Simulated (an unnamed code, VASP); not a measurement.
# O in two plane-wave programs

Wanted: the spread between two codes on one cell, functional and k mesh. The cell is taken from a series of runs on this material, whose earlier steps may have relaxed, scaled, displaced or heated it; both programs get it as it stands.

Calculated with the unnamed code; plane waves, with VASP 6.6.1 beside it; PBEsol.

**1. The starting structure**

It takes space group R-3m (No. 166, trigonal). The conventional cell has a = 3.962 Å, b = 3.962 Å, c = 12.030 Å, α = 90.00°, β = 90.00°, γ = 120.00°. Nearest to O lie 1 O at 1.21 Å.

**2. The unnamed code: zone-centre phonons, PBEsol**

Unnamed-code runs on norm-conserving files, of PseudoDojo where its log says so.

Second derivatives magnify differences that forces hide, and they need a tight electronic threshold.

The input, input.yaml:

```yaml
crystal:
  lattice:
    - [1.9811820753, 1.1438360045, 4.0101543793]
    - [-1.9811820753, 1.1438360045, 4.0101543793]
    - [0.0, -2.287672009, 4.0101543793]
  atoms:
    - { symbol: O, position: [0.0502214024, 0.0502214024, 0.0502214024], spin: 0.62 }
    - { symbol: O, position: [0.9497785976, 0.9497785976, 0.9497785976], spin: 0.62 }
kpoints:
  mp_grid: { grid: [10, 10, 10] }
hamiltonian:
  xc: pbesol
  pseudopotentials: { kind: nc, accuracy: standard }
scf:
  occupations: { method: gaussian, width: 0.02 }
output:
  eigenvalues: true
  populations: true
magnetization:
  spin_polarized: true
phonons:
  method: dfpt
  dielectric: true
  rigid_motions: translations
  qmesh: [2, 2, 2]
  temperatures: { t_max: 1000, t_step: 50 }
  qpath:
    path:
      - [[0.0, 0.0, 0.0], [0.5, 0.5, 0.5], [0.77909403, 0.22090597, 0.5]]
      - [[0.5, -0.22090597, 0.22090597], [0.5, 0.0, 0.0], [0.0, 0.0, 0.0], [0.36045298, -0.36045298, 0.0]]
      - [[0.63954702, 0.0, 0.36045298], [0.5, 0.0, 0.5], [0.0, 0.0, 0.0]]
    npoints: 10
```

Run with:

```console
dft run input.yaml --threads 4 --pin off --max-ram 7168MiB --backend cpu --events-out ev --progress --plain --runs-dir out
```

Numbers of over 12 decimals in the logs are rounded to 6 here.

Output:

```text
Engine: dft, aarch64-unknown-linux-gnu
Pseudopotentials: kind: nc
Pseudopotential: O, nc, valence charge 6, recommended cutoff 1142.878222 eV (normal), O.nc.paw (PseudoDojo's, or run here from an input of PseudoDojo's; its table is named by hamiltonian.pseudopotentials.accuracy)
Functional definition: PBEsol
  exchange = pbesol_x
  correlation = pbesol_c
Crystal: 2 atoms, lattice volume = 54.526 Å³
Basis set: ecut = 1142.878222 eV, 4763 PW (Γ), exchange–correlation on 108×108×108 points (8 copies of the dense FFT grid, shifted against one another)
Bands: 11, of which v1, the nominal top of the filled ones, is band 6 counted from 1 (5 counted from 0)
Symmetry: 12 space group operations
Space group: R-3m (ITA 166), of the structure as read, at distance tolerance 3.8e-5 Å
Magnetic group: BNS 166.97 (UNI 1327), of the structure as read, at distance tolerance 3.8e-5 Å
k-points: 116 of 1000
Non-local potential: O, projectors of the file, l = 0: 2, l = 1: 2, l = 2: 1
Initial density: superposition of atomic densities (chi_scale 0.1, normalization cell)
Starting moments: Σ|m| = 1.24 μB on 2 of 2 sites
Initial wavefunctions: pseudopotential atomic-orbital guess
Functional: x = pbesol(κ = 0.804, μ = 0.123457), c = pbesol(β = 0.046)
SCF 1 converged in 8 iterations: F = -892.714961 eV  dr2 = 6.56e-9
k-points: 282 of 1000 (irreducible under 2 space group operations, time reversal used)
Initial density: read from a saved state, or passed on in memory by an earlier SCF of this step, an earlier step, the calling program or the single point that the run made first
Starting moments: Σ|m| = 1.24 μB on 2 of 2 sites; this step starts from the density that it was given
iter 1 solved again at ethr=7.75e-8 eV; its pass at ethr=3.10e-3 eV (dr2=9.31e-6 eV) is discarded
SCF iter   1: F=—  HF=-892.714993 eV  |F-HF|=—  |Δ(HF+E_count)|=         —  Δρ=4.22e-6 (↑4.22e-6 ↓1.89e-6)  dr2=5.87e-9  dr2_m=1.98e-9  M=2.000 μB ∫|m|=2.043 μB  β_m=0.30  ethr=7.75e-8  ⟨swp⟩=3.1  Hψ=62884  notcnv=0
preconditioner: auto → none  [insulator: Δε(μ)=1.894 eV  Ē_g=15.171 eV  σ=0.020 eV  W_gap=1.00  n_scr=14 (ndim 8)  ℏωp=15.9 eV  f_vac=0.488  D(μ)=0.00/eV (n_scr^D=0)  ε∞_Penn≈2.1]
SCF iter   2: F=—  HF=-892.714961 eV  |F-HF|=—  |Δ(HF+E_count)|=   3.13e-5  Δρ=2.70e-6 (↑2.70e-6 ↓1.52e-6)  dr2=2.01e-9  dr2_m=9.93e-10  M=2.000 μB ∫|m|=2.043 μB  β_m=0.52  ethr=4.89e-11  ⟨swp⟩=2.4  Hψ=9701  notcnv=0
SCF iter   3: F=—  HF=-892.714961 eV  |F-HF|=—  |Δ(HF+E_count)|=  3.56e-10  Δρ=6.41e-7 (↑6.41e-7 ↓4.97e-7)  dr2=1.47e-10  dr2_m=6.72e-11  M=2.000 μB ∫|m|=2.043 μB  β_m=0.54  ethr=1.68e-11  ⟨swp⟩=2.1  Hψ=8768  notcnv=0
SCF iter   4: F=-892.714961 eV  HF=-892.714961 eV  |F-HF|=1.39e-11  |Δ(HF+E_count)|=  1.14e-13  Δρ=3.03e-7 (↑3.03e-7 ↓1.71e-7)  dr2=8.61e-12  dr2_m=2.04e-11  M=2.000 μB ∫|m|=2.043 μB  ethr=1.00e-12  ⟨swp⟩=6.3  Hψ=25812  notcnv=0
SCF 2 converged in 4 iterations: F = -892.714961 eV  dr2 = 8.61e-12
NSCF: frozen V_eff on 5 k-points
DFPT response loops at Γ: preconditioner auto → none (the input reference at scf.mixing.eps_inf says where Resta's filter doesn't serve); β = 0.30; Broyden in place of MSR1
NSCF: frozen V_eff on 116 k-points
NSCF: frozen V_eff on 564 k-points
DFPT response loops at q = (0, 0, -0.5) (fractional): mixed as the last ones told, above
NSCF: frozen V_eff on 1008 k-points
DFPT response loops at q = (0, -0.5, -0.5) (fractional): mixed as the last ones told, above
NSCF: frozen V_eff on 564 k-points
DFPT response loops at q = (-0.5, -0.5, -0.5) (fractional): mixed as the last ones told, above
SCF converged after 4 iterations
Magnetization: 2.0000 μB (7.0000 up, 5.0000 down)
Absolute magnetization: 2.0434 μB (∫|ρ↑−ρ↓|)
Spin contamination: 0.0047 ħ² per cell (⟨S²⟩ above its minimum at these occupations)
Per-site moments (μB) at R_I (Å): [(0.559605, 0.498454), (0.559605, 0.498454)]
Free energy (F): -892.714961 eV
Harris-Foulkes:  -892.714961 eV  (|F-HF|=1.39e-11)
Internal energy: -892.714961 eV  (E = F + TS)
E sigma→0 (E₀):  -892.714961 eV
Fermi energy:    -2.186487 eV
--- Per-component energies (eV) ---
  E_band       = -151.768890
  E_kinetic    = 583.945095
  E_local      = -1227.014323  (includes V_loc(G=0)·N_el)
  E_nonlocal   = -131.747644
  E_hartree    = 433.948888
  E_xc         = -218.562489
  E_vxc        = -244.849766  (∫ρ·V_xc dr)
  E_ewald      = -333.284489
  E_smearing   = -0.000000  (= −TS)
  E_closure    = -0.000000  (closes the sum)
  Σ components = -892.714961   (vs F -892.714961, Δ=0.00e0)
--- Band table (eV; the first three rows and the last of 564) ---
  k-point 0 ↑: bands = [... 2 lower, -10.3340, -9.9333, -9.9333, -3.2205, -3.2205, 2.7866, 7.6768, 9.6978, ... 1 higher]
  k-point 1 ↑: bands = [... 2 lower, -10.3247, -9.9503, -9.9372, -3.2307, -3.2284, 2.9203, 7.6352, 9.6364, ... 1 higher]
  k-point 2 ↑: bands = [... 2 lower, -10.2992, -9.9956, -9.9473, -3.2569, -3.2489, 3.3073, 7.5184, 9.5701, ... 1 higher]
  k-point 281 ↓: bands = [... 2 lower, -8.9007, -8.0503, -8.0503, -0.7492, -0.7492, 4.2349, 4.4143, 9.6123, ... 1 higher]
--- Phonons (Γ-DFPT): 2 representative perturbations + reference, on 282 of 1000 k-points (Σ response iterations 6) ---
  k mesh reduced under 2 symmetry operations, with k and −k counted as one. Each operation leaves every solved perturbation unchanged. A smaller set is not considered because the run solves the response to a homogeneous field
  ASR residual: 9.743e-5 → 0.000e0 eV/Å²; symmetrization residual: 7.661e-6 eV/Å²
  ASR residual per site (eV/Å²): 9.74e-5 9.74e-5
  Γ frequencies (cm⁻¹): -34.83 -34.83 0.00 0.00 0.00 1577.20
  ε∞ (high-frequency dielectric tensor):
        1.331963     0.000000     0.000000
       -0.000000     1.331963     0.000000
       -0.000000     0.000000     1.618393
  softest optical mode at Γ: -34.83 cm⁻¹; the repairs (sum rule, projections) moved no ω² at Γ by more than (1.56 cm⁻¹)²
  Born effective charges Z* (e; rows j = field, columns β = displacement):
    site 0:
         0.00000    0.00000    0.00000
         0.00000    0.00000    0.00000
         0.00000    0.00000    0.00000
    site 1:
        -0.00000    0.00000   -0.00000
         0.00000    0.00000    0.00000
         0.00000    0.00000    0.00000
  Z* charge neutrality: 1.414e-5 e pre-enforcement
  k-mesh period / interband length: 46.2 Å / 0.66 Å = 70.10 at k = (-0.5000, -0.5000, -0.5000) (spin ↑), direct gap 6.884 eV — 14 or more, which is no proof of convergence
  optical modes at Γ without the LO–TO term, one row a degenerate level:
      ω (cm⁻¹)  modes    IR ((D/Å)²/amu)
        -34.83      2             0.0000
       1577.20      1             0.0000
  optical modes at Γ + LO–TO along q̂ = [1.0000, 0.0000, 0.0000]:
      ω (cm⁻¹)  modes    IR ((D/Å)²/amu)
        -34.83      2             0.0000
       1577.20      1             0.0000
  optical modes at Γ + LO–TO along q̂ = [0.0000, 1.0000, 0.0000]:
      ω (cm⁻¹)  modes    IR ((D/Å)²/amu)
        -34.83      2             0.0000
       1577.20      1             0.0000
  optical modes at Γ + LO–TO along q̂ = [0.0000, 0.0000, 1.0000]:
      ω (cm⁻¹)  modes    IR ((D/Å)²/amu)
        -34.83      2             0.0000
       1577.20      1             0.0000
--- Phonons (arbitrary-q DFPT): 4 irreducible q on the 2×2×2 mesh ---
  q = [0.0000, 0.0000, 0.0000] (star 1, of the zone-centre solve; hermiticity 1.05e-7, symmetrization 5.32e-8): -34.83 -34.83 -0.00 0.00 0.00 1577.20
  q = [0.0000, 0.0000, -0.5000] (star 3, 3 solved perturbations on 282 of 1000 k-point pairs; hermiticity 3.25e-8, symmetrization 9.50e-14): -32.50 -4.32 -3.94 10.31 23.40 1575.21
  q = [0.0000, -0.5000, -0.5000] (star 3, 2 solved perturbations in 786 linear systems a pass and spin channel, the states on 504 of 1000 k-point pairs; hermiticity 6.99e-8, symmetrization 1.67e-12): -32.12 -6.45 12.72 14.43 23.01 1574.83
  q = [-0.5000, -0.5000, -0.5000] (star 1, 2 solved perturbations in 398 linear systems a pass and spin channel, the states on 282 of 1000 k-point pairs; hermiticity 3.98e-12, symmetrization 1.99e-12): -35.75 -35.75 9.53 9.53 25.92 1577.66
  sum rule: each row above includes the acoustic sum rule's correction from the zone centre's row sums; it moved no ω² by more than (1.29 cm⁻¹)²
  mesh force constants: q→R imaginary residual 0.00e0; ASR residual 9.743e-5 → 0.000e0 eV/Å²; symmetrization residual 5.684e-14 eV/Å²
  interpolated dispersion: 73 rows × 6 modes
  density of states and harmonic sums: on the 20×20×20 q-mesh, interpolated from the force constants of a 2×2×2 supercell (no non-analytic term)
  largest difference from the sums on the solved wave vectors: F 2.58e-1 eV, S 3.14e-4 and C_V 5.67e-5 eV/K
  zero-point energy: 0.100269 eV/cell   skipped modes (ω ≤ 0): 1640, of them read as no rigid motion or as one in doubt: 1637 (2.092e0 modes/cell left out, lowest -35.75 cm⁻¹)   left out of the sums: 3.49e-1 of the cell's modes: C_V's classical limit lies that fraction below 3 k_B per atom; for a crystal, a wire or a layer, F and S can be off by more, and a phonons.interpolated_qmesh denser along its periods is the remedy for the sampling
--- Löwdin populations: 2 sites ---
  site symbol       q [e]    m [muB]
     0      O      5.9459     0.9953
     1      O      5.9459     0.9953
  spilling = 0.009022 (of n_electrons = 12.000000)
```

Run time: 7.3 min. Hardware: 4 threads of Arm Neoverse V1, shared host.

The column dr2 measures how far the density is from self-consistency, as an energy; F and HF (Harris–Foulkes) agree once it is small.

(Continued in part 2 of 2.)

[Lines on the potential files, build, host, timing and source positions are cut from VASP's logs without a mark.]

[Logs are printed without paths, hosts, clocks, repeated set-up lines and the standing remarks that a program may print on its own settings, such as how far it seeks lower states.]

[Hosts, paths, dates, database ids (printed as entryN), source tags and the programs' standing remarks are cut or masked in the printed files.]

[VASP runs that did not converge can be left out without a line of their own.]
